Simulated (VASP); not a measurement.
# Sr3Ca (Fm-3m) in VASP: notebook, part 3 of 3

VASP 6.6.1. The steps go on from the part before.

## 5. Single point, r2SCAN

This run uses another cell than the first one, of 55.04 Å³/atom, 1.083 times its volume.

Contents of POSCAR:

```
Sr3Ca
1.0
    0.0000000000      4.7927021611      4.7927021611
    4.7927021611      0.0000000000      4.7927021611
    4.7927021611      4.7927021611      0.0000000000
Sr Ca
3 1
Direct
    0.2500000000      0.2500000000      0.2500000000
    0.7500000000      0.7500000000      0.7500000000
    0.5000000000      0.5000000000      0.5000000000
    0.0000000000      0.0000000000      0.0000000000
```

Contents of INCAR.step1:

```
SYSTEM = Sr3Ca
PREC = Accurate
ENCUT = 520
ISMEAR = -1
SIGMA = 0.1
LREAL = .False.
LASPH = .True.
NELM = 60
NBANDS = 28
GGA = PE
ALGO = Normal
EDIFF = 1E-4
LWAVE = .True.
LCHARG = .False.
```

Contents of INCAR.step2:

```
SYSTEM = Sr3Ca
PREC = Accurate
ENCUT = 520
EDIFF = 1E-6
ISMEAR = -1
SIGMA = 0.1
LREAL = .False.
LASPH = .True.
NELM = 60
ALGO = Normal
ISIF = 2
LWAVE = .False.
LCHARG = .False.
METAGGA = R2SCAN
LMIXTAU = .True.
NBANDS = 28
ISTART = 1
```

Contents of KPOINTS:

```
Automatic mesh
0
Gamma
  4 4 4
  0 0 0
```

Potentials or basis: VASP PAW PBE potentials, release 64 (Sr_sv, Ca_sv).

Command:

```
> cat potpaw_PBE.64/Sr_sv/POTCAR potpaw_PBE.64/Ca_sv/POTCAR > POTCAR
> cp INCAR.step1 INCAR
> mpirun -np 1 vasp_std > vasp.out
> cp INCAR.step2 INCAR
> mpirun -np 1 vasp_std > vasp.out
```

OUTCAR:

```text
SYSTEM = Sr3Ca
   PREC = Accurate
   ENCUT = 520
   EDIFF = 1E-6
   ISMEAR = -1
   LREAL = .False.
   LASPH = .True.
   NELM = 60
   ISIF = 2
   METAGGA = R2SCAN
   ISTART = 1

 ion  position               nearest neighbor table
   1  0.250  0.250  0.250-   4 4.15   4 4.15   4 4.15   3 4.15   4 4.15   3 4.15   3 4.15   3 4.15
                             2 4.79   2 4.79   2 4.79   2 4.79   2 4.79   2 4.79
   2  0.750  0.750  0.750-   3 4.15   3 4.15   3 4.15   3 4.15   4 4.15   4 4.15   4 4.15   4 4.15
[... 433 lines left out ...]
  --------------------------------------------------------------------------------------
  -------------------------------------------------------------------------------------
  Total       -0.7101995     -0.7101995     -0.7101995      0.0000000     -0.0000000     -0.0000000
  in kB       -5.1679656     -5.1679656     -5.1679656      0.0000000     -0.0000000     -0.0000000
  external PRESSURE =      -5.1679656 kB  Pullay stress =       0.0000000 kB

 VOLUME and BASIS-vectors are now :
 -----------------------------------------------------------------------------
  energy-cutoff  :      520.00
  volume of cell :      220.18
      direct lattice vectors                 reciprocal lattice vectors
     0.000000000  4.792702161  4.792702161    -0.104325281  0.104325281  0.104325281
     4.792702161  0.000000000  4.792702161     0.104325281 -0.104325281  0.104325281
     4.792702161  4.792702161  0.000000000     0.104325281  0.104325281 -0.104325281

 POSITION                                       TOTAL-FORCE (eV/Angst)
 -----------------------------------------------------------------------------------
      2.39635      2.39635      2.39635        -0.000000      0.000000      0.000000
      7.18905      7.18905      7.18905         0.000000     -0.000000     -0.000000
      4.79270      4.79270      4.79270         0.000000      0.000000     -0.000000
      0.00000      0.00000      0.00000         0.000000      0.000000     -0.000000
 -----------------------------------------------------------------------------------
    total drift:                               -0.000000     -0.000000     -0.000000

  FREE ENERGIE OF THE ION-ELECTRON SYSTEM (eV)
  ---------------------------------------------------
  free  energy   TOTEN  =       -52.3008610328 eV

  energy  without entropy=      -52.0719077239  energy(sigma->0) =      -52.18638438
```

OUTCAR.step1:

```text
SYSTEM = Sr3Ca
   PREC = Accurate
   ENCUT = 520
   ISMEAR = -1
   LREAL = .False.
   LASPH = .True.
[... 459 lines left out ...]
      7.18905      7.18905      7.18905         0.000000      0.000000      0.000000
      4.79270      4.79270      4.79270        -0.000000     -0.000000      0.000000
      0.00000      0.00000      0.00000        -0.000000     -0.000000      0.000000
 -----------------------------------------------------------------------------------
    total drift:                               -0.000000     -0.000000     -0.000000

  FREE ENERGIE OF THE ION-ELECTRON SYSTEM (eV)
  ---------------------------------------------------
  free  energy   TOTEN  =        -6.7963193081 eV

  energy  without entropy=       -6.5699919781  energy(sigma->0) =       -6.68315564
```

OSZICAR.step1:

```text
N       E                     dE             d eps       ncg     rms          rms(c)
DAV:   1     0.291663852507E+03    0.29166E+03   -0.18067E+04   456   0.121E+03
DAV:   2     0.177192519613E+02   -0.27394E+03   -0.27000E+03   500   0.314E+02
DAV:   3    -0.515046507165E+01   -0.22870E+02   -0.22494E+02   728   0.648E+01
DAV:   4    -0.669600051712E+01   -0.15455E+01   -0.15402E+01   648   0.158E+01
DAV:   5    -0.677981066769E+01   -0.83810E-01   -0.83735E-01   676   0.274E+00    0.190E+01
DAV:   6    -0.678679819787E+01   -0.69875E-02   -0.66463E-02   588   0.182E+00    0.108E+01
DAV:   7    -0.679619705898E+01   -0.93989E-02   -0.59839E-02   612   0.207E+00    0.524E-01
DAV:   8    -0.679614243207E+01    0.54627E-04   -0.68100E-03   628   0.406E-01    0.147E-01
DAV:   9    -0.679627167870E+01   -0.12925E-03   -0.38841E-04   480   0.824E-02    0.609E-02
DAV:  10    -0.679631930807E+01   -0.47629E-04   -0.45614E-05   296   0.437E-02
   1 F= -.67963193E+01 E0= -.66831556E+01  d E =-.226327E+00
```

Wall time 8.1 min (1 thread of Intel Xeon Platinum 8259CL at 2.50GHz (Skylake/Cascade Lake), shared host); peak memory 0.4 GiB.

What came out:

```yaml
Free_energy: -52.3009 eV
Pressure: -0.5 GPa
Band_gap_on_the_k_mesh: zero (band 20 reaches 1.73 eV, above the bottom of band 21 at 1.44 eV)
```

Levels at points of the mesh, in eV from the Fermi level:
```
           k point  band 16  band 17  band 18  band 19  band 20  band 21  band 22  band 23  band 24  band 25
(0.00, 0.00, 0.00)   -19.32    -3.81     0.07     0.07     0.27     0.27     0.27     0.53     0.53     0.53
(0.50, 0.00, 0.00)   -19.32    -2.33    -2.30     0.06     0.06     0.33     0.33     0.80     0.86     1.45
(0.50, 0.50, 0.00)   -19.32    -1.89    -1.88    -0.93    -0.78     0.03     0.03     1.46     1.51     1.51
```

Caveat: the PAW data sets were made with another functional, which shifts forces and pressure a little.

## 6. Single point, r2SCAN

This run uses another cell than the first one, of 56.10 Å³/atom, 1.104 times its volume.

Contents of POSCAR:

```
Sr3Ca
1.0
    0.0000000000      4.8232297496      4.8232297496
    4.8232297496      0.0000000000      4.8232297496
    4.8232297496      4.8232297496      0.0000000000
Sr Ca
3 1
Direct
    0.2500000000      0.2500000000      0.2500000000
    0.7500000000      0.7500000000      0.7500000000
    0.5000000000      0.5000000000      0.5000000000
    0.0000000000      0.0000000000      0.0000000000
```

Contents of INCAR.step1:

```
PREC = Accurate ; ENCUT = 520
ISMEAR = -1 ; SIGMA = 0.1
LREAL = F ; LASPH = T
NELM = 100 ; NBANDS = 28
GGA = PE ; ALGO = Normal
EDIFF = 1E-4 ; LWAVE = T
LCHARG = F
```

Contents of INCAR.step2:

```
PREC = Accurate ; ENCUT = 520
EDIFF = 1E-6 ; ISMEAR = -1
SIGMA = 0.1 ; LREAL = F
LASPH = T ; NELM = 100
ALGO = Normal ; ISIF = 2
LWAVE = F ; LCHARG = T
METAGGA = R2SCAN ; LMIXTAU = T
LELF = T ; LVHAR = T
NBANDS = 28 ; ISTART = 1
```

Contents of KPOINTS:

```
Automatic mesh
0
Gamma
  4 4 4
```

Potentials or basis: VASP PAW PBE potentials, release 64 (Sr_sv, Ca_sv).

Command:

```
> cat potpaw_PBE.64/Sr_sv/POTCAR potpaw_PBE.64/Ca_sv/POTCAR > POTCAR
> cp INCAR.step1 INCAR
> mpirun -np 1 vasp_std > vasp.out
> cp INCAR.step2 INCAR
> mpirun -np 1 vasp_std > vasp.out
```

OUTCAR:

```text
PREC = Accurate
   ENCUT = 520
   EDIFF = 1E-6
   ISMEAR = -1
   LREAL = F
   LASPH = T
   NELM = 100
   ISIF = 2
   METAGGA = R2SCAN
   ISTART = 1

 ion  position               nearest neighbor table
   1  0.250  0.250  0.250-   3 4.18   3 4.18   3 4.18   3 4.18   2 4.82   2 4.82   2 4.82   2 4.82
                             2 4.82   2 4.82
   2  0.750  0.750  0.750-   3 4.18   3 4.18   3 4.18   3 4.18   1 4.82   1 4.82   1 4.82   1 4.82
                             1 4.82   1 4.82
   3  0.500  0.500  0.500-   1 4.18   2 4.18   1 4.18   1 4.18   1 4.18   2 4.18   2 4.18   2 4.18

   4  0.000  0.000  0.000-

  LATTYP: Found a face centered cubic cell.
 ALAT       =     9.6464594992

  Lattice vectors:

 A1 = (   0.0000000000,   4.8232297496,   4.8232297496)
 A2 = (   4.8232297496,   0.0000000000,   4.8232297496)
 A3 = (   4.8232297496,   4.8232297496,   0.0000000000)

Analysis of symmetry for initial positions (statically):
=====================================================================
 Subroutine PRICEL returns:
 Original cell was already a primitive cell.

 Routine SETGRP: Setting up the symmetry group for a
 face centered cubic supercell.

 Subroutine GETGRP returns: Found 48 space group operations
 (whereof 48 operations were pure point group operations)
 out of a pool of 48 trial point group operations.

The static configuration has the point symmetry O_h .

Analysis of symmetry for dynamics (positions and initial velocities):
=====================================================================
 Subroutine PRICEL returns:
 Original cell was already a primitive cell.

 Routine SETGRP: Setting up the symmetry group for a
 face centered cubic supercell.

 Subroutine GETGRP returns: Found 48 space group operations
 (whereof 48 operations were pure point group operations)
 out of a pool of 48 trial point group operations.

The dynamic configuration has the point symmetry O_h .

 Subroutine INISYM returns: Found 48 space group operations
 (whereof 48 operations are pure point group operations),
 and found     1 'primitive' translations

----------------------------------------------------------------------------------------

                                     Primitive cell

  volume of cell :     224.4108

  direct lattice vectors                    reciprocal lattice vectors
     0.000000000  4.823229750  4.823229750    -0.103664977  0.103664977  0.103664977
     4.823229750  0.000000000  4.823229750     0.103664977 -0.103664977  0.103664977
     4.823229750  4.823229750  0.000000000     0.103664977  0.103664977 -0.103664977

  length of vectors
     6.821076926  6.821076926  6.821076926     0.179553007  0.179553007  0.179553007

  position of ions in fractional coordinates (direct lattice)
     0.250000000  0.250000000  0.250000000
     0.750000000  0.750000000  0.750000000
     0.500000000  0.500000000  0.500000000
     0.000000000  0.000000000  0.000000000

  ion indices of the primitive-cell ions
   primitive index   ion index
                 1           1
                 2           2
                 3           3
                 4           4

----------------------------------------------------------------------------------------

 KPOINTS: Automatic mesh

Automatic generation of k-mesh.
 Grid dimensions read from file:
 generate k-points for:    4    4    4

 Generating k-lattice:

  Cartesian coordinates                     Fractional coordinates (reciprocal lattice)
    -0.025916244  0.025916244  0.025916244     0.250000000  0.000000000  0.000000000
     0.025916244 -0.025916244  0.025916244     0.000000000  0.250000000  0.000000000
     0.025916244  0.025916244 -0.025916244     0.000000000  0.000000000  0.250000000

  Length of vectors
     0.044888252  0.044888252  0.044888252

  Shift w.r.t. Gamma in fractional coordinates (k-lattice)
     0.000000000  0.000000000  0.000000000

 Subroutine IBZKPT returns following result:
 ===========================================

 Found      8 irreducible k-points:

 Following reciprocal coordinates:
            Coordinates               Weight
  0.000000  0.000000  0.000000      1.000000
  0.250000  0.000000  0.000000      8.000000
  0.500000  0.000000  0.000000      4.000000
  0.250000  0.250000  0.000000      6.000000
  0.500000  0.250000  0.000000     24.000000
 -0.250000  0.250000  0.000000     12.000000
  0.500000  0.500000  0.000000      3.000000
 -0.250000  0.500000  0.250000      6.000000
   k-points           NKPTS =      8   k-points in BZ     NKDIM =      8   number of bands    NBANDS=     28
   number of dos      NEDOS =    301   number of ions     NIONS =      4
   total plane-waves  NPLWV = 157464
   dimension x,y,z NGX =    54 NGY =   54 NGZ =   54
   dimension x,y,z NGXF=   108 NGYF=  108 NGZF=  108
   ions per type =               3   1
   NGX,Y,Z   is equivalent  to a cutoff of  13.16, 13.16, 13.16 a.u.
   NGXF,Y,Z  is equivalent  to a cutoff of  26.32, 26.32, 26.32 a.u.
 SYSTEM =  unknown system
   PREC   = accura    normal or accurate (medium, high low for compatibility)
   ISTART =      1    job   : 0-new  1-cont  2-samecut
   ICHARG =      0    charge: 1-file 2-atom 10-const
   ISPIN  =      1    spin polarized calculation?
   LNONCOLLINEAR =      F non collinear calculations
   LSORBIT =      F    spin-orbit coupling
   LASPH  =      T    aspherical Exc in radial PAW
   ENCUT  =  520.0 eV  38.22 Ry    6.18 a.u.  12.68 12.68 12.68*2*pi/ulx,y,z
   NELM   =    100;   NELMIN=  2; NELMDL=  0     # of ELM steps
   EDIFF  = 0.1E-05   stopping-criterion for ELM
   LREAL  =      F    real-space projection
   EDIFFG = 0.1E-04   stopping-criterion for IOM
   NSW    =      0    number of steps for IOM
   IBRION =     -1    ionic relax: 0-MD 1-quasi-New 2-CG
   NFREE  =      0    steps in history (QN), initial steepest desc. (CG)
   ISIF   =      2    stress and relaxation
   ISYM   =      2    0-nonsym 1-usesym 2-fastsym
   POTIM  = 0.5000    time-step for ionic-motion
   TEBEG  =    0.0;   TEEND  =   0.0 temperature during run
   PSTRESS=    0.0 pullay stress
   NELECT =      40.0000    total number of electrons
   NUPDOWN=      -1.0000    fix difference up-down
   EMIN   =  10.00;   EMAX   =-10.00  energy-range for DOS
   EFERMI =   0.00;   METHOD = LEGACY
   ISMEAR =    -1;   SIGMA  =   0.10  broadening in eV -4-tet -1-fermi 0-gaus
   EFERMI_NEDOS =   21; number of points for ismear=-14 and -15
   IALGO  =     38    algorithm
   IMIX   =      4    mixing-type and parameters
     AMIX     =   0.40;   BMIX     =  1.00
     AMIX_MAG =   1.60;   BMIX_MAG =  1.00
  volume/ion in A,a.u.               =      56.10       378.60
  Fermi-wavevector in a.u.,A,eV,Ry     =   0.921326  1.741055 11.549203  0.848842
  Thomas-Fermi vector in A             =   2.046731
   LORBIT       =      0    0 simple, 1 ext, 2 COOP (PROOUT), +10 PAW based schemes
   METAGGA = R2SCAN    functional components
   LHFCALC =     F    Hartree Fock is set to
   AEXX    =    0.0000 exact exchange contribution
   IVDW    =     0    specifies the selected vdW correction
   LEPSILON=     F    determine dielectric tensor
   LRPA    =     F    only Hartree local field effects (RPA)
 non-spin polarized calculation
  energy-cutoff  :      520.00
  volume of cell :      224.41
 maximum number of plane-waves:      6065
 NGX is ok and might be reduce to    54
   NGX = 25   NGY = 25   NGZ = 25

 number of electron      40.0000000 magnetization

 Free energy of the ion-electron system (eV)
  ---------------------------------------------------
  ext. energy  EPLUGINS =         0.00000000
  ---------------------------------------------------
  free energy    TOTEN  =       -52.28507177 eV

  energy without entropy =      -52.05598010  energy(sigma->0) =      -52.17052594

 E-fermi :   1.3904     XC(G=0):  -7.6259

 val. band max:        1.3840347545   @ k =  -0.2500   0.2500   0.0000
 cond. band min:       1.4028121081   @ k =   0.5000   0.5000   0.0000
 fundamental gap:      0.0187773536
 Fermi energy:         1.3904338210

 k-point     1 :       0.0000    0.0000    0.0000
  band No.  band energies     occupation
      1     -42.9241      2.00000
      2     -36.7157      2.00000
      3     -36.6602      2.00000
      4     -36.6591      2.00000
      5     -23.0028      2.00000
      6     -23.0028      2.00000
[... 237 lines left out ...]
     27       3.2088      0.00000
     28       3.2462      0.00000

------------------------ aborting loop because EDIFF is reached ----------------------------------------

  FORCE on cell =-STRESS in cart. coord.  units (eV):
  Direction    XX          YY          ZZ          XY          YZ          ZX
  --------------------------------------------------------------------------------------
  -------------------------------------------------------------------------------------
  Total       -0.9962683     -0.9962683     -0.9962683     -0.0000000      0.0000000      0.0000000
  in kB       -7.1128400     -7.1128400     -7.1128400     -0.0000000      0.0000000      0.0000000
  external PRESSURE =      -7.1128400 kB  Pullay stress =       0.0000000 kB

 VOLUME and BASIS-vectors are now :
 -----------------------------------------------------------------------------
  energy-cutoff  :      520.00
  volume of cell :      224.41
      direct lattice vectors                 reciprocal lattice vectors
     0.000000000  4.823229750  4.823229750    -0.103664977  0.103664977  0.103664977
     4.823229750  0.000000000  4.823229750     0.103664977 -0.103664977  0.103664977
     4.823229750  4.823229750  0.000000000     0.103664977  0.103664977 -0.103664977

 POSITION                                       TOTAL-FORCE (eV/Angst)
 -----------------------------------------------------------------------------------
      2.41161      2.41161      2.41161         0.000000      0.000000      0.000000
      7.23484      7.23484      7.23484        -0.000000     -0.000000     -0.000000
      4.82323      4.82323      4.82323         0.000000     -0.000000      0.000000
      0.00000      0.00000      0.00000         0.000000     -0.000000      0.000000
 -----------------------------------------------------------------------------------
    total drift:                                0.000000      0.000000     -0.000000

  FREE ENERGIE OF THE ION-ELECTRON SYSTEM (eV)
  ---------------------------------------------------
  free  energy   TOTEN  =       -52.2850717670 eV

  energy  without entropy=      -52.0559801047  energy(sigma->0) =      -52.17052594
```

Wall time 8.8 min (1 thread of Intel Xeon Platinum 8259CL at 2.50GHz (Skylake/Cascade Lake), shared host); peak memory 0.42 GiB.

Results:

| Quantity | Value |
| --- | --- |
| Free energy | -52.2851 eV |
| Pressure | -0.7 GPa |
| Band gap on the k mesh | zero (band 20 reaches 1.67 eV, above the bottom of band 21 at 1.38 eV) |

Levels at points of the mesh, in eV from the Fermi level:
| k point | band 16 | band 17 | band 18 | band 19 | band 20 | band 21 | band 22 | band 23 | band 24 | band 25 |
| --- | --- | --- | --- | --- | --- | --- | --- | --- | --- | --- |
| (0.00, 0.00, 0.00) | -19.36 | -3.78 | 0.09 | 0.09 | 0.27 | 0.27 | 0.27 | 0.52 | 0.52 | 0.52 |
| (0.50, 0.00, 0.00) | -19.36 | -2.32 | -2.29 | 0.07 | 0.07 | 0.32 | 0.32 | 0.79 | 0.85 | 1.44 |
| (0.50, 0.50, 0.00) | -19.37 | -1.89 | -1.87 | -0.92 | -0.77 | 0.01 | 0.01 | 1.46 | 1.51 | 1.51 |

Caveat: the PAW data sets were made with another functional, which shifts forces and pressure a little.

## 7. Summary

```csv
cell,gap on the mesh (eV),pressure (GPa)
"a = 6.599 Å, angles 60.0°, 4 atoms",none,0.4
"a = 6.645 Å, angles 60.0°, 4 atoms",none,0.2
"a = 6.690 Å, angles 60.0°, 4 atoms",none,-0.1
"a = 6.778 Å, angles 60.0°, 4 atoms",none,-0.5
"a = 6.821 Å, angles 60.0°, 4 atoms",none,-0.7
```

Alike in all rows: task single point; level r2SCAN; potentials or basis VASP PAW PBE potentials, release 64 (Sr_sv, Ca_sv); no spin polarisation; k mesh 4 × 4 × 4; cutoff (eV) 520; smearing fermi-dirac 0.1 eV.

Caveats: the PAW data sets were made with another functional, which shifts forces and pressure a little.

Absolute energies hang on the potentials; compare differences alone.
